# Bi₂Te₃: three levels and the gap between the layers

None of three density-functional levels run with VASP reproduces the room-temperature structure of Bi₂Te₃ to a mean miss of 0.5 % in its three main lengths: the lattice constant c, the Bi–Te1 bond and the van der Waals gap between layers. PBE on a coarse mesh misses by 8.5 % on average, PBEsol by 0.8 % and PBE+D3(BJ) by 1.0 %. The target need not be tighter, because the computed nuclei stand still, while zero-point and thermal motion lengthen such a crystal across its layers by roughly 0.3 to 0.6 %, a range recalled rather than taken from the paper.

The measured values come from "Pressure induced Superconductivity in Topological Compound Bi2Te3" (2010, arXiv:1009.3691). X-rays were diffracted from powder ground from a single crystal. The paper gives cells and coordinates as results of Rietveld refinement, but shows a fit only for 4.0 GPa. Its ambient c and both coordinates equal those of the database entry from which the relaxations here started, so they may have been taken over rather than refined; bonds, angles and spacings follow from a cell and its coordinates.

| quantity, as the paper describes it | measured | unit | conditions | method | source |
| --- | --- | --- | --- | --- | --- |
| c, hexagonal setting | 30.497 | Å | room temperature | X-ray diffraction, Rietveld refinement | this paper |
| internal coordinate: z of Bi at 6c | 0.400 | – | room temperature | X-ray diffraction, Rietveld refinement | this paper |
| internal coordinate: z of Te2 at 6c | 0.2095 | – | room temperature | X-ray diffraction, Rietveld refinement | this paper |
| bond length: Bi-Te1 | 3.2551 | Å | room temperature | X-ray diffraction, Rietveld refinement | this paper |
| bond angle: Te1-Bi-Te1 | 84.805 | ° | room temperature | X-ray diffraction, Rietveld refinement | this paper |
| interlayer distance: d3, Te2-Te2 layer spacing across the van der Waals gap | 2.6243 | Å | room temperature | X-ray diffraction, Rietveld refinement | this paper |

The paper gives no uncertainties for these values, and the numbers do not quite fit together. The listed c and coordinates give a gap of about 2.613 Å, a Bi–Te1 bond of 3.249 Å and an angle of 85.0°, whereas the printed layer spacings add up to a c of about 30.64 Å. The usual c, as recalled, is 30.5 Å, which favours the listed one. For these three lengths the verdict survives either choice: against the recalculated lengths PBEsol and PBE+D3(BJ) still miss by 0.6 and 0.8 % on average, and with the larger c they do worse. The margin is narrow, though. The paper also lists a = 4.390 Å, which PBEsol (4.383 Å) and PBE+D3(BJ) (4.386 Å) meet closely; counted as a fourth length beside the recalculated ones, it brings PBEsol just inside the target. The angle, too large at every level, loses about 0.2° of its miss.

The plan was to learn from a cheap PBE run how the crystal behaves without dispersion forces, then to try PBEsol, a gradient functional made for the lattice constants of solids, and then to add an explicit dispersion energy to PBE, which costs almost nothing per step. No input switches on spin–orbit coupling, strong as it is in this compound. The results stand side by side here.

| quantity | level | computed | measured | computed − measured | CPU time in min (processor) |
| --- | --- | --- | --- | --- | --- |
| lattice constant c (Å) | PBE, coarse k mesh, 300 eV | 32.004 | 30.497 | +1.507 (+4.9 %) | – |
|  | PBEsol | 30.252 |  | −0.245 (−0.8 %) | – |
|  | PBE+D3(BJ) | 30.276 |  | −0.221 (−0.7 %) | – |
| z of Bi (6c) | PBE, coarse k mesh, 300 eV | 0.3972 | 0.400 | −0.0028 | 29 (Xeon 8259CL) |
|  | PBEsol | 0.4000 |  | 0.0000 | 120 (Xeon 8488C) |
|  | PBE+D3(BJ) | 0.4001 |  | +0.0001 | 130 (EPYC 9R45) |
| z of Te2 (6c) | PBE, coarse k mesh, 300 eV | 0.2157 | 0.2095 | +0.0062 | 29 (Xeon 8259CL) |
|  | PBEsol | 0.2096 |  | +0.0001 | 120 (Xeon 8488C) |
|  | PBE+D3(BJ) | 0.2093 |  | −0.0002 | 130 (EPYC 9R45) |
| Bi–Te1 bond length (Å) | PBE, coarse k mesh, 300 eV | 3.280 | 3.2551 | +0.025 (+0.8 %) | – |
|  | PBEsol | 3.235 |  | −0.020 (−0.6 %) | – |
|  | PBE+D3(BJ) | 3.241 |  | −0.014 (−0.4 %) | – |
| Te1–Bi–Te1 angle (°) | PBE, coarse k mesh, 300 eV | 85.32 | 84.805 | +0.52 | – |
|  | PBEsol | 85.27 |  | +0.47 | – |
|  | PBE+D3(BJ) | 85.18 |  | +0.37 | – |
| van der Waals gap, Te2–Te2 planes (Å) | PBE, coarse k mesh, 300 eV | 3.140 | 2.6243 | +0.516 (+19.7 %) | – |
|  | PBEsol | 2.600 |  | −0.024 (−0.9 %) | – |
|  | PBE+D3(BJ) | 2.579 |  | −0.046 (−1.7 %) | – |

## First rung: PBE, coarse mesh

In this input `ISIF = 3` relaxes cell and atoms together. Three times the last component of a lattice vector in the output gives c.

The input:

```
=== INCAR ===
PREC     = Accurate       # precision mode
ENCUT    = 300            # plane-wave cutoff, eV
EDIFF    = 1E-7           # SCF threshold, eV
ISMEAR   = 0              # smearing method
SIGMA    = 0.03           # smearing width, eV
LREAL    = F              # projectors in reciprocal space
LASPH    = T              # aspherical terms in the spheres
NELM     = 80             # most SCF steps
ALGO     = Normal         # electronic algorithm
ISIF     = 3              # what is computed and relaxed
LWAVE    = F              # write WAVECAR
LCHARG   = F              # write CHGCAR
GGA      = PE             # functional
IBRION   = 2              # ionic algorithm
NSW      = 90             # ionic steps
EDIFFG   = -0.005         # ionic threshold
=== KPOINTS ===
regular mesh
0
Gamma
  4 4 4
=== POSCAR ===
Bi2Te3
1.0
    2.2230143320      1.2834579229     10.6615420634
   -2.2230143320      1.2834579229     10.6615420634
    0.0000000000     -2.5669158460     10.6615420634
  Bi              Te
     2     3
Direct
     0.3971338162822089    0.3971338162822089    0.3971338162822090
     0.6028661837177910    0.6028661837177910    0.6028661837177913
     0.0000000000000000    0.0000000000000000    0.0000000000000000
     0.2157032372234498    0.2157032372234498    0.2157032372234493
     0.7842967627765504    0.7842967627765504    0.7842967627765509
=== PAW datasets ===
Bi Te (PBE set)
[the cell comes from an earlier relaxation]
```

Launched with:

```
mpirun -np 1 vasp_std > vasp.out
```

What it prints ([...] marks what is left out):

```
--- OSZICAR ---
   1 F= -.18389115E+02 E0= -.18389115E+02  d E =-.183891E+02
   2 F= -.18389121E+02 E0= -.18389121E+02  d E =-.687952E-05
   3 F= -.18389123E+02 E0= -.18389123E+02  d E =-.857945E-05
   4 F= -.18389128E+02 E0= -.18389128E+02  d E =-.532610E-05
--- OUTCAR ---
 Subroutine INISYM returns: Found 12 space group operations
 Found     13 irreducible k-points:
   k-points           NKPTS =     13   k-points in BZ     NKDIM =     13   number of bands    NBANDS=     18
[...]
  in kB       -0.0968309     -0.0968309      0.0023123      0.0000000     -0.0000000      0.0000000
  external PRESSURE =      -0.0637832 kB  Pullay stress =       0.0000000 kB
[...]
 VOLUME and BASIS-vectors are now :
  energy-cutoff  :      300.00
  volume of cell :      182.62
      direct lattice vectors                 reciprocal lattice vectors
     2.222957438  1.283425075 10.668128883     0.224925584  0.129860846  0.031245717
    -2.222957438  1.283425075 10.668128883    -0.224925584  0.129860846  0.031245717
     0.000000000 -2.566850151 10.668128883     0.000000000 -0.259721693  0.031245717
[...]
 POSITION                                       TOTAL-FORCE (eV/Angst)
      0.00000     -0.00000     12.71057         0.000000      0.000000     -0.002754
      0.00000     -0.00000     19.29381         0.000000     -0.000000      0.002754
      0.00000      0.00000      0.00000        -0.000000     -0.000000      0.000000
      0.00000     -0.00000      6.90425         0.000000     -0.000000      0.003317
      0.00000     -0.00000     25.10014         0.000000      0.000000     -0.003317
[...]
  FREE ENERGIE OF THE ION-ELECTRON SYSTEM (eV)
  free  energy   TOTEN  =       -18.3891284352 eV
  energy  without entropy=      -18.3891284352  energy(sigma->0) =      -18.38912844
[...]
 reached required accuracy - stopping structural energy minimisation
[...]
```

The run used 4.3 min of wall time (4.3 min of CPU time) on 1 MPI rank of Intel Xeon Platinum 8259CL at 2.50GHz (Skylake/Cascade Lake), shared host; peak memory 0.58 GiB.

PBE fails the target, and the table shows where. The Bi–Te1 bond is only 0.8 % too long, but the gap is 19.7 % too wide. With three gaps in the cell, that accounts for the whole excess in c. The coordinates agree with this picture: the paper finds that 4 GPa raises z of Bi to 0.4030 and lowers z of Te2 to 0.2059, and PBE shifts both the opposite way, as if the crystal were pulled apart.

The cutoff of 300 eV, the 4×4×4 mesh and the smaller Bi dataset set this run apart from the next two. A low cutoff tends to shrink a cell relaxed by its stress, which is the wrong sign. A PBE relaxation outside this coarse level ran out of time, but its cell had by then grown from 169.36 to 178.18 Å³, almost step for step like the coarse run. This suggests that the swelling is not a product of the coarse settings alone, though most of that growth still lay in the plane, so the run does not show where the gap would end. Missing dispersion is the likely main cause. The next rung should pull the layers together.

## Second rung: PBEsol

The functional is now `GGA = PS`, with a cutoff of 600 eV, a 7×7×7 mesh and the `Bi_d` dataset. The run stops after one ionic step, since the cell was already relaxed.

Input file:

```
=== INCAR ===
  ALGO = Normal
  EDIFF = 1E-7
  EDIFFG = -0.005
  ENCUT = 600
  GGA = PS
  IBRION = 2
  ISIF = 3
  ISMEAR = 0
  LASPH = True
  LCHARG = False
  LREAL = False
  LWAVE = False
  NELM = 80
  NSW = 90
  PREC = Accurate
  SIGMA = 0.03
=== KPOINTS ===
k-points
0
Gamma
  7 7 7
=== POSCAR ===
Bi2Te3
1.0
    2.1913939443      1.2652018836     10.0838518283
   -2.1913939443      1.2652018836     10.0838518283
    0.0000000000     -2.5304037673     10.0838518283
  Bi              Te
     2     3
Direct
     0.3999745826303973    0.3999745826303973    0.3999745826303973
     0.6000254173696027    0.6000254173696027    0.6000254173696028
     0.0000000000000000    0.0000000000000000    0.0000000000000000
     0.2096369417028061    0.2096369417028061    0.2096369417028061
     0.7903630582971940    0.7903630582971940    0.7903630582971940
=== PAW datasets ===
Bi_d Te (PBE set)
[the cell comes from an earlier relaxation]
```

Run as:

```
mpirun -np 1 vasp_std > vasp.out
```

What it prints ([...] marks what is left out):

```
--- OSZICAR ---
N       E                     dE             d eps       ncg     rms          rms(c)
[...]
DAV:  14    -0.202972541420E+02    0.34724E-06   -0.24213E-06  2764   0.735E-03    0.221E-03
DAV:  15    -0.202972541063E+02    0.35759E-07   -0.41724E-07  2336   0.301E-03
   1 F= -.20297254E+02 E0= -.20297254E+02  d E =-.202973E+02
--- OUTCAR ---
 Subroutine INISYM returns: Found 12 space group operations
 Found     44 irreducible k-points:
[...]
  in kB       -0.0252197     -0.0252197     -0.0061616      0.0000000      0.0000000      0.0000000
  external PRESSURE =      -0.0188670 kB  Pullay stress =       0.0000000 kB
[...]
 VOLUME and BASIS-vectors are now :
  energy-cutoff  :      600.00
  volume of cell :      167.75
      direct lattice vectors                 reciprocal lattice vectors
     2.191393944  1.265201884 10.083851828     0.228165274  0.131731282  0.033056151
    -2.191393944  1.265201884 10.083851828    -0.228165274  0.131731282  0.033056151
     0.000000000 -2.530403767 10.083851828     0.000000000 -0.263462565  0.033056151
[...]
 POSITION                                       TOTAL-FORCE (eV/Angst)
      0.00000     -0.00000     12.09985         0.000000      0.000000     -0.003120
      0.00000     -0.00000     18.15170         0.000000     -0.000000      0.003120
      0.00000      0.00000      0.00000         0.000000     -0.000000     -0.000000
      0.00000     -0.00000      6.34184         0.000000     -0.000000      0.000558
      0.00000     -0.00000     23.90971         0.000000      0.000000     -0.000558
[...]
  FREE ENERGIE OF THE ION-ELECTRON SYSTEM (eV)
  free  energy   TOTEN  =       -20.2972541063 eV
  energy  without entropy=      -20.2972541045  energy(sigma->0) =      -20.29725411
[...]
 reached required accuracy - stopping structural energy minimisation
[...]
```

The run used 36 min of wall time (35 min of CPU time) on 1 MPI rank of Intel Xeon Platinum 8488C (Sapphire Rapids), shared host; peak memory 1.2 GiB.

The gap closes to 2.600 Å and both coordinates agree with experiment to about the last printed digit, yet c is 0.8 % short and the target is missed. The paper's own relaxation gave a c of 30.335 Å, also short, and far from the PBE value above. The paper describes its electronic-structure calculations as generalized-gradient ones but names neither the functional nor any dispersion term, so the reason for that difference stays open.

Thermal lengthening has the right sign and could cover roughly a third to three quarters of the shortfall in c. It should act mainly in the soft gap, however, and here the gaps hold less than a third of the shortfall; the rest lies inside the layers. Spin–orbit coupling may loosen the bonds there, but that is conjecture, and a PBEsol relaxation that includes it would settle the point. PBEsol also has no dispersion term, so its good gap may owe something to luck. The next rung supplies that term.

## Third rung: PBE+D3(BJ)

The changes that matter are `GGA = PE` and `IVDW = 12`, which adds the dispersion energy.

The input, as changes against the previous one (- removed, + added):

```diff
-INCAR: GGA = PS
+INCAR: GGA = PE
+INCAR: IVDW = 12
-POSCAR: 2.19139 1.26520 10.08385
-POSCAR: -2.19139 1.26520 10.08385
-POSCAR: 0.00000 -2.53040 10.08385
+POSCAR: 2.19367 1.26651 10.09549
+POSCAR: -2.19367 1.26651 10.09549
+POSCAR: 0.00000 -2.53303 10.09549
-POSCAR: 0.39997 0.39997 0.39997
-POSCAR: 0.60003 0.60003 0.60003
+POSCAR: 0.40010 0.40010 0.40010
+POSCAR: 0.59990 0.59990 0.59990
-POSCAR: 0.20964 0.20964 0.20964
-POSCAR: 0.79036 0.79036 0.79036
+POSCAR: 0.20932 0.20932 0.20932
+POSCAR: 0.79068 0.79068 0.79068
```

Run as:

```
mpirun -np 1 vasp_std > vasp.out
```

What it prints ([...] marks what is left out):

```
--- OSZICAR ---
   1 F= -.20575146E+02 E0= -.20575146E+02  d E =-.205751E+02
   2 F= -.20575157E+02 E0= -.20575157E+02  d E =-.110662E-04
   3 F= -.20575163E+02 E0= -.20575163E+02  d E =-.172210E-04
   4 F= -.20575163E+02 E0= -.20575163E+02  d E =-.174197E-04
   5 F= -.20575168E+02 E0= -.20575168E+02  d E =-.531452E-05
   6 F= -.20575180E+02 E0= -.20575180E+02  d E =-.173450E-04
--- OUTCAR ---
 Subroutine INISYM returns: Found 12 space group operations
 Found     44 irreducible k-points:
[...]
  in kB       0.08991     0.08991    -0.01407     0.00000     0.00000     0.00000
  external pressure =        0.06 kB  Pullay stress =        0.00 kB
[...]
 VOLUME and BASIS-vectors are now :
  energy-cutoff  :      600.00
  volume of cell :      168.14
      direct lattice vectors                 reciprocal lattice vectors
     2.193067493  1.266168107 10.091928403     0.227991159  0.131630757  0.033029697
    -2.193067493  1.266168107 10.091928403    -0.227991159  0.131630757  0.033029697
     0.000000000 -2.532336215 10.091928403     0.000000000 -0.263261514  0.033029697
[...]
 POSITION                                       TOTAL-FORCE (eV/Angst)
      0.00000     -0.00000     12.11409         0.000000     -0.000000      0.004325
      0.00000     -0.00000     18.16170         0.000000      0.000000     -0.004325
      0.00000      0.00000      0.00000         0.000000      0.000000     -0.000000
      0.00000     -0.00000      6.33522         0.000000      0.000000     -0.004012
      0.00000     -0.00000     23.94057         0.000000     -0.000000      0.004012
[...]
  FREE ENERGIE OF THE ION-ELECTRON SYSTEM (eV)
  free  energy   TOTEN  =       -20.5751804991 eV
  energy  without entropy=      -20.5751804991  energy(sigma->0) =      -20.57518050
[...]
 reached required accuracy - stopping structural energy minimisation
[...]
```

It took 57 min of wall time (56 min of CPU time) on 1 MPI rank of AMD EPYC 9R45 96, shared host; peak memory 1.2 GiB.

At the same mesh and cutoff as PBEsol, c comes out 0.7 % short and the bond 0.4 %, but the gap is 1.7 % too narrow. The target is missed again. About half of the shortfall in c now sits in the gaps if the gap recalculated from the coordinates is used, and somewhat more with the printed one, which suits thermal expansion better. The mean misses of the two upper rungs differ by only about 0.2 percentage points, less than the thermal allowance, so neither can be called the better one, and their CPU times, about two hours each on different processors, do not separate them either.

What remains is a static cell slightly too small at both levels. The sample, p-type with a slight excess of tellurium, is not the ideal crystal of the model, though so small a departure should matter little. An LDA relaxation timed out at 164.21 Å³, still unfinished; relaxations with AM05 and RPBE were planned but did not finish in time.

## Kindred substances

For other tellurides and selenides built of such layers, the first rung carries a warning: a bond within 1 % says nothing about the gap, which must be checked by itself. That PBE without dispersion leaves the layers too far apart should hold there as well. The close agreement between PBEsol and PBE+D3(BJ) need not, since the two hold the layers together by different means and were compared here on one crystal only.

Results with r2SCAN are not shown here.
